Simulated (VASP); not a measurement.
# Settings for LiF: self-consistent run

LiF, Fm-3m (no. 225), 2 atoms in the cell. PBE; PAW potentials F, Li_sv (PBE set). VASP 6.6.1.

Wanted: energy within 0.2 meV/atom; levels at the zone centre within 0.003 eV.

What the run is for: comparing ways to start; Accuracy asked: tight.

Levels at the zone centre: counted from the valence top at that point.

POSCAR:
```
LiF
1.0
    0.0000000000      2.0140000000      2.0140000000
    2.0140000000      0.0000000000      2.0140000000
    2.0140000000      2.0140000000      0.0000000000
F Li
1 1
Direct
    0.5000000000      0.5000000000      0.5000000000
    0.0000000000      0.0000000000      0.0000000000
```

## How the run starts (with a second run first, the time holds both)

| How the run starts (with a second run first, the time holds both) | Energy less reference (meV/atom) | Levels at the zone centre, largest deviation (eV) | Time (s) |
|---|---|---|---|
| from scratch: 12 SCF iterations | 0.00 | 0.0000 | 43 |
| density of a coarse mesh (ICHARG 1): 12 + 6 SCF iterations | 0.00 | 0.0002 | 51 |
| orbitals of a lower cutoff (ISTART 1): 12 + 5 SCF iterations | 0.00 | 0.0004 | 59 |
| orbitals of a loose run: 9 + 3 SCF iterations | 0.00 | 0.0004 | 32 |

Chosen: orbitals of a loose run: 9 + 3 SCF iterations; it saves 11.4 s of 43.

## All choices together

| Input | Energy less reference (meV/atom) | Levels at the zone centre, largest deviation (eV) | Time (s) |
|---|---|---|---|
| chosen settings | 0.00 | 0.0004 | 32 |
| reference settings throughout | 0.00 | 0.0000 | 43 |

The tolerance is met.

Values of the reference run: Levels at the zone centre: 0, 0, 9.085 eV from the valence top at Gamma.

## The input

INCAR.step1:
```
SYSTEM = LiF
ALGO     = Normal         ! electronic algorithm
EDIFF    = 0.001          ! SCF threshold, eV
EFERMI   = MIDGAP       
ENCUT    = 650            ! plane-wave cutoff, eV
GGA      = PE             ! functional
GGA_COMPAT= .FALSE.      
ISIF     = 2              ! what is computed and relaxed
ISMEAR   = 0              ! smearing method
LASPH    = .TRUE.         ! aspherical terms in the spheres
LCHARG   = .TRUE.         ! write CHGCAR
LREAL    = .FALSE.        ! projectors in reciprocal space
LWAVE    = .TRUE.         ! write WAVECAR
NELM     = 120            ! most SCF steps
PREC     = Normal         ! precision mode
SIGMA    = 0.03           ! smearing width, eV
```

INCAR.step2, as INCAR.step1 but for:
```
- EDIFF = 0.001
- LCHARG = .TRUE.
- LWAVE = .TRUE.
- PREC = Normal
+ EDIFF = 1E-6
+ ISTART = 1
+ LCHARG = .FALSE.
+ LWAVE = .FALSE.
+ PREC = Accurate
```

KPOINTS:
```
k-points
0
Gamma
  10 10 10
```

Commands (each step's output is kept before the next begins):
```
cat potpaw_PBE.64/F/POTCAR potpaw_PBE.64/Li_sv/POTCAR > POTCAR
cp INCAR.step1 INCAR
mpirun -np 1 vasp_std > vasp.out
cp INCAR.step2 INCAR
mpirun -np 1 vasp_std > vasp.out
```

The chosen input took VASP 6.6.1 32 s on 1 core (AMD EPYC 7R13 (Zen 3)), a shared host.

## An input that fails: restart asked without its files

VASP's message: ERROR: charge density could not be read from file CHGCAR for ICHARG>10.

Changes against the starting input:
```
- NELM = 120
+ NELM = 60
+ ICHARG = 11
```
